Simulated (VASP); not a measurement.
# YZnSi (P-6m2) in VASP: single point with PBEsol

Aim: the single point of YZnSi with PBEsol.

Everything below comes from runs of VASP 6.6.1. Logs are shortened: lines on timing, memory, paths and dates and some standing lists are left out, and cuts for length are marked.

### Step 1. The cell of the first run

Symmetry: P-6m2, No. 187, hexagonal system. The conventional cell has a = 4.082 Å, b = 4.082 Å, c = 4.072 Å, α = 90.00°, β = 90.00°, γ = 120.00°. Within 4.1 Å of Y (site symmetry -6m2) lie 6 Si at 3.11 Å and 6 Zn at 3.11 Å and 8 Y at 4.07 to 4.08 Å. Within 3.2 Å of Zn (site symmetry -6m2) lie 3 Si at 2.36 Å and 6 Y at 3.11 Å. Si (site symmetry -6m2) has 3 Zn at 2.36 Å and 6 Y at 3.11 Å within 3.2 Å.

### Step 2. Single point, PBEsol

POSCAR reads:

```
YZnSi
1.0
    4.0818030000      0.0000000000      0.0000000000
   -2.0409015000      3.5349450912      0.0000000000
    0.0000000000      0.0000000000      4.0715060000
Y Zn Si
1 1 1
Direct
    0.0000000000      0.0000000000      0.0000000000
    0.3333333333      0.6666666667      0.5000000000
    0.6666666667      0.3333333333      0.5000000000
```

INCAR.step1 reads:

```
PREC     = Accurate       # precision mode
ENCUT    = 400            # plane-wave cutoff, eV
EDIFF    = 1E-6           # SCF threshold, eV
ISMEAR   = -1             # smearing method
SIGMA    = 0.3            # smearing width, eV
LREAL    = F              # projectors in reciprocal space
LASPH    = T              # aspherical terms in the spheres
NELM     = 120            # most SCF steps
ALGO     = Normal         # electronic algorithm
ISIF     = 2              # what is computed and relaxed
LWAVE    = F              # write WAVECAR
LCHARG   = T              # write CHGCAR
LMAXMIX  = 4              # l up to which the mixer works
GGA      = PS             # functional
NBANDS   = 20             # bands
GGA_COMPAT= F            
NEDOS    = 2001           # points of the DOS
LORBIT   = 11             # projections on sites
```

KPOINTS.step1 reads:

```
regular mesh
0
Gamma
  4 4 3
```

INCAR.step2 reads:

```
PREC     = Accurate       # precision mode
ENCUT    = 400            # plane-wave cutoff, eV
EDIFF    = 1E-6           # SCF threshold, eV
ISMEAR   = -5             # smearing method
SIGMA    = 0.3            # smearing width, eV
LREAL    = F              # projectors in reciprocal space
LASPH    = T              # aspherical terms in the spheres
NELM     = 120            # most SCF steps
ALGO     = Normal         # electronic algorithm
ISIF     = 2              # what is computed and relaxed
LWAVE    = F              # write WAVECAR
LCHARG   = F              # write CHGCAR
LMAXMIX  = 4              # l up to which the mixer works
GGA      = PS             # functional
LORBIT   = 11             # projections on sites
NBANDS   = 20             # bands
NEDOS    = 2001           # points of the DOS
ICHARG   = 11             # starting density
GGA_COMPAT= F
```

KPOINTS.step2 reads:

```
regular mesh
0
Gamma
  6 6 5
```

Potentials or basis: VASP PAW PBE potentials, release 64 (Y_sv, Zn, Si).

On the command line:

```
cat potpaw_PBE.64/Y_sv/POTCAR potpaw_PBE.64/Zn/POTCAR potpaw_PBE.64/Si/POTCAR > POTCAR
cp INCAR.step1 INCAR
cp KPOINTS.step1 KPOINTS
mpirun -np 1 vasp_std > vasp.out
cp INCAR.step2 INCAR
cp KPOINTS.step2 KPOINTS
mpirun -np 1 vasp_std > vasp.out
```

OUTCAR:

```text
PREC = Accurate
   ENCUT = 400
   EDIFF = 1E-6
   ISMEAR = -5
   LREAL = F
   LASPH = T
   NELM = 120
   ISIF = 2
   GGA = PS
   LORBIT = 11
   ICHARG = 11

 ion  position               nearest neighbor table
   1  0.000  0.000  0.000-   2 3.11   3 3.11   2 3.11   3 3.11   2 3.11   2 3.11   3 3.11   3 3.11
                             3 3.11   3 3.11   2 3.11   2 3.11
   2  0.333  0.667  0.500-   3 2.36   3 2.36   3 2.36   1 3.11   1 3.11   1 3.11   1 3.11   1 3.11
                             1 3.11
   3  0.667  0.333  0.500-   2 2.36   2 2.36   2 2.36   1 3.11   1 3.11   1 3.11   1 3.11   1 3.11
                             1 3.11

  LATTYP: Found a hexagonal cell.
 ALAT       =     4.0818030000
 C/A-ratio  =     0.9974773403

  Lattice vectors:

 A1 = (   4.0818030000,   0.0000000000,   0.0000000000)
 A2 = (  -2.0409015000,   3.5349450912,   0.0000000000)
 A3 = (   0.0000000000,   0.0000000000,   4.0715060000)

Analysis of symmetry for initial positions (statically):
=====================================================================
 Subroutine PRICEL returns:
 Original cell was already a primitive cell.

 Routine SETGRP: Setting up the symmetry group for a
 hexagonal supercell.

 Subroutine GETGRP returns: Found 12 space group operations
 (whereof 12 operations were pure point group operations)
 out of a pool of 24 trial point group operations.

The static configuration has the point symmetry D_3h.

Analysis of symmetry for dynamics (positions and initial velocities):
=====================================================================
 Subroutine PRICEL returns:
 Original cell was already a primitive cell.

 Routine SETGRP: Setting up the symmetry group for a
 hexagonal supercell.

 Subroutine GETGRP returns: Found 12 space group operations
 (whereof 12 operations were pure point group operations)
 out of a pool of 24 trial point group operations.

The dynamic configuration has the point symmetry D_3h.

 Subroutine INISYM returns: Found 12 space group operations
 (whereof 12 operations are pure point group operations),
 and found     1 'primitive' translations

----------------------------------------------------------------------------------------

                                     Primitive cell

  volume of cell :      58.7476

  direct lattice vectors                    reciprocal lattice vectors
     4.081803000  0.000000000  0.000000000     0.244989775  0.141444913  0.000000000
    -2.040901500  3.534945091  0.000000000     0.000000000  0.282889825  0.000000000
     0.000000000  0.000000000  4.071506000     0.000000000  0.000000000  0.245609364

  length of vectors
     4.081803000  4.081803000  4.071506000     0.282889825  0.282889825  0.245609364

  position of ions in fractional coordinates (direct lattice)
     0.000000000  0.000000000  0.000000000
     0.333333333  0.666666667  0.500000000
     0.666666667  0.333333333  0.500000000

  ion indices of the primitive-cell ions
   primitive index   ion index
                 1           1
                 2           2
                 3           3

----------------------------------------------------------------------------------------

 KPOINTS: regular mesh

Automatic generation of k-mesh.
 Grid dimensions read from file:
 generate k-points for:    6    6    5

 Generating k-lattice:

  Cartesian coordinates                     Fractional coordinates (reciprocal lattice)
     0.040831629  0.023574152  0.000000000     0.166666667  0.000000000  0.000000000
     0.000000000  0.047148304  0.000000000     0.000000000  0.166666667  0.000000000
     0.000000000  0.000000000  0.049121873     0.000000000  0.000000000  0.200000000

  Length of vectors
     0.047148304  0.047148304  0.049121873

  Shift w.r.t. Gamma in fractional coordinates (k-lattice)
     0.000000000  0.000000000  0.000000000

 TETIRR: Found    161 inequivalent tetrahedra from     1080

 Subroutine IBZKPT returns following result:
 ===========================================

 Found     21 irreducible k-points:

 Following reciprocal coordinates:
            Coordinates               Weight
  0.000000  0.000000  0.000000      1.000000
  0.166667 -0.000000  0.000000      6.000000
  0.333333 -0.000000  0.000000      6.000000
  0.500000 -0.000000  0.000000      3.000000
  0.166667  0.166667  0.000000      6.000000
  0.333333  0.166667  0.000000     12.000000
[... 13 lines left out ...]
  0.333333  0.166667  0.400000     24.000000
  0.333333  0.333333  0.400000      4.000000
   k-points           NKPTS =     21   k-points in BZ     NKDIM =     21   number of bands    NBANDS=     20
   number of dos      NEDOS =   2001   number of ions     NIONS =      3
   total plane-waves  NPLWV =  21952
   dimension x,y,z NGX =    28 NGY =   28 NGZ =   28
   dimension x,y,z NGXF=    56 NGYF=   56 NGZF=   56
   ions per type =               1   1   1
   NGX,Y,Z   is equivalent  to a cutoff of  11.40, 11.40, 11.43 a.u.
   NGXF,Y,Z  is equivalent  to a cutoff of  22.81, 22.81, 22.87 a.u.
 SYSTEM =  unknown system
   PREC   = accura    normal or accurate (medium, high low for compatibility)
   ISTART =      0    job   : 0-new  1-cont  2-samecut
   ICHARG =     11    charge: 1-file 2-atom 10-const
   ISPIN  =      1    spin polarized calculation?
   LNONCOLLINEAR =      F non collinear calculations
   LSORBIT =      F    spin-orbit coupling
   LASPH  =      T    aspherical Exc in radial PAW
   ENCUT  =  400.0 eV  29.40 Ry    5.42 a.u.   6.66  6.66  6.64*2*pi/ulx,y,z
   NELM   =    120;   NELMIN=  2; NELMDL=  0     # of ELM steps
   EDIFF  = 0.1E-05   stopping-criterion for ELM
   LREAL  =      F    real-space projection
   EDIFFG = 0.1E-04   stopping-criterion for IOM
   NSW    =      0    number of steps for IOM
   IBRION =     -1    ionic relax: 0-MD 1-quasi-New 2-CG
   NFREE  =      0    steps in history (QN), initial steepest desc. (CG)
   ISIF   =      2    stress and relaxation
   ISYM   =      2    0-nonsym 1-usesym 2-fastsym
   POTIM  = 0.5000    time-step for ionic-motion
   TEBEG  =    0.0;   TEEND  =   0.0 temperature during run
   PSTRESS=    0.0 pullay stress
   NELECT =      27.0000    total number of electrons
   NUPDOWN=      -1.0000    fix difference up-down
   EMIN   =  10.00;   EMAX   =-10.00  energy-range for DOS
   EFERMI =   0.00;   METHOD = LEGACY
   ISMEAR =    -5;   SIGMA  =   0.30  broadening in eV -4-tet -1-fermi 0-gaus
   EFERMI_NEDOS =   21; number of points for ismear=-14 and -15
   IALGO  =     38    algorithm
   IMIX   =      4    mixing-type and parameters
     AMIX     =   0.40;   BMIX     =  1.00
     AMIX_MAG =   1.60;   BMIX_MAG =  1.00
  volume/ion in A,a.u.               =      19.58       132.15
  Fermi-wavevector in a.u.,A,eV,Ry     =   1.263377  2.387436 21.716536  1.596120
  Thomas-Fermi vector in A             =   2.396737
   LORBIT       =     11    0 simple, 1 ext, 2 COOP (PROOUT), +10 PAW based schemes
   GGA     = PS    functional components
   LHFCALC =     F    Hartree Fock is set to
   AEXX    =    0.0000 exact exchange contribution
   IVDW    =     0    specifies the selected vdW correction
   LEPSILON=     F    determine dielectric tensor
   LRPA    =     F    only Hartree local field effects (RPA)
 non-spin polarized calculation
 Fermi weights with tetrahedron method with Bloechl corrections
  energy-cutoff  :      400.00
  volume of cell :       58.75
 maximum number of plane-waves:      1081
 NGX is ok and might be reduce to    28

 number of electron      27.0000008 magnetization

 Free energy of the ion-electron system (eV)
  ---------------------------------------------------
  ext. energy  EPLUGINS =         0.00000000
  ---------------------------------------------------
  free energy    TOTEN  =       -16.24787478 eV

  energy without entropy =      -16.24787478  energy(sigma->0) =      -16.24787478

 E-fermi :   4.5706     XC(G=0): -10.7214

 val. band max:        4.8181187459   @ k =   0.0000   0.0000   0.4000
 cond. band min:       4.4071348109   @ k =   0.1667  -0.0000   0.0000
 fundamental gap:     -0.4109839350
 Fermi energy:         4.5705846081

 k-point     1 :       0.0000    0.0000    0.0000
  band No.  band energies     occupation
      1     -37.7092      2.00000
      2     -17.7523      2.00000
      3     -17.6695      2.00000
      4     -17.6695      2.00000
      5      -5.5452      2.00000
      6      -3.1582      2.00000
[... 12 lines left out ...]
     19       8.2599      0.00000
     20       9.6368      0.00000

 k-point     2 :       0.1667   -0.0000    0.0000
  band No.  band energies     occupation
      1     -37.7070      2.00000
      2     -17.7473      2.00000
      3     -17.7077      2.00000
      4     -17.6780      2.00000
      5      -5.2240      2.00000
      6      -3.1708      2.00000
[... 12 lines left out ...]
     19       8.2294      0.00000
     20       9.7621      0.00000

 k-point     3 :       0.3333   -0.0000    0.0000
  band No.  band energies     occupation
      1     -37.7027      2.00000
      2     -17.7824      2.00000
      3     -17.7372      2.00000
      4     -17.6949      2.00000
      5      -4.4402      2.00000
      6      -3.0996      2.00000
[... 12 lines left out ...]
     19       8.9903      0.00000
     20      11.3086      0.00000

 k-point     4 :       0.5000   -0.0000    0.0000
  band No.  band energies     occupation
      1     -37.7005      2.00000
      2     -17.8191      2.00000
      3     -17.7321      2.00000
      4     -17.7033      2.00000
      5      -4.0037      2.00000
      6      -2.9888      2.00000
[... 360 lines left out ...]
 k-point    20 :       0.3333    0.1667    0.4000
  band No.  band energies     occupation
      1     -37.6963      2.00000
      2     -17.8314      2.00000
      3     -17.7801      2.00000
      4     -17.7109      2.00000
      5      -3.9655      2.00000
      6      -3.0241      2.00000
[... 12 lines left out ...]
     19      10.0769      0.00000
     20      10.1614      0.00000

 k-point    21 :       0.3333    0.3333    0.4000
  band No.  band energies     occupation
      1     -37.6953      2.00000
      2     -17.8266      2.00000
      3     -17.7586      2.00000
      4     -17.7539      2.00000
      5      -3.8215      2.00000
      6      -3.0014      2.00000
[... 12 lines left out ...]
     19       9.3777      0.00000
     20       9.6578      0.00000

------------------------ aborting loop because EDIFF is reached ----------------------------------------

  FORCE on cell =-STRESS in cart. coord.  units (eV):
  Direction    XX          YY          ZZ          XY          YZ          ZX
  --------------------------------------------------------------------------------------
  -------------------------------------------------------------------------------------
  Total       -0.5707297     -0.5707297     -0.5737953      0.0000000      0.0000000      0.0000000
  in kB      -15.5650780    -15.5650780    -15.6486832      0.0000000      0.0000000      0.0000000
  external PRESSURE =     -15.5929464 kB  Pullay stress =       0.0000000 kB

 VOLUME and BASIS-vectors are now :
 -----------------------------------------------------------------------------
  energy-cutoff  :      400.00
  volume of cell :       58.75
      direct lattice vectors                 reciprocal lattice vectors
     4.081803000  0.000000000  0.000000000     0.244989775  0.141444913  0.000000000
    -2.040901500  3.534945091  0.000000000     0.000000000  0.282889825  0.000000000
     0.000000000  0.000000000  4.071506000     0.000000000  0.000000000  0.245609364

 POSITION                                       TOTAL-FORCE (eV/Angst)
 -----------------------------------------------------------------------------------
      0.00000      0.00000      0.00000        -0.000000      0.000000      0.000000
     -0.00000      2.35663      2.03575        -0.000000      0.000000      0.000000
      2.04090      1.17832      2.03575         0.000000      0.000000      0.000000
 -----------------------------------------------------------------------------------
    total drift:                                0.007207     -0.004161     -0.000000

  FREE ENERGIE OF THE ION-ELECTRON SYSTEM (eV)
  ---------------------------------------------------
  free  energy   TOTEN  =       -16.2478747769 eV

  energy  without entropy=      -16.2478747769  energy(sigma->0) =      -16.24787478

 total charge

# of ion       s       p       d       f       tot
--------------------------------------------------
    1        2.159   6.310   0.957   0.026   9.453
    2        0.645   0.671   9.690   0.000  11.006
    3        0.745   0.941   0.000   0.000   1.686
--------------------------------------------------
tot          3.550   7.922  10.648   0.026  22.145
```

It took 19 s on 1 thread of Intel Xeon Platinum 8375C at 2.90GHz (Ice Lake), shared host; peak memory 0.16 GiB.

Results:

- Valence electrons inside the program's atomic spheres: Y 9.45; Zn 11.01; Si 1.69

Caveat: the k points lie up to 0.51 Å⁻¹ apart; so wide a smearing shifts energies and pressures; the PAW data sets were made with another functional, which shifts forces and pressure a little.
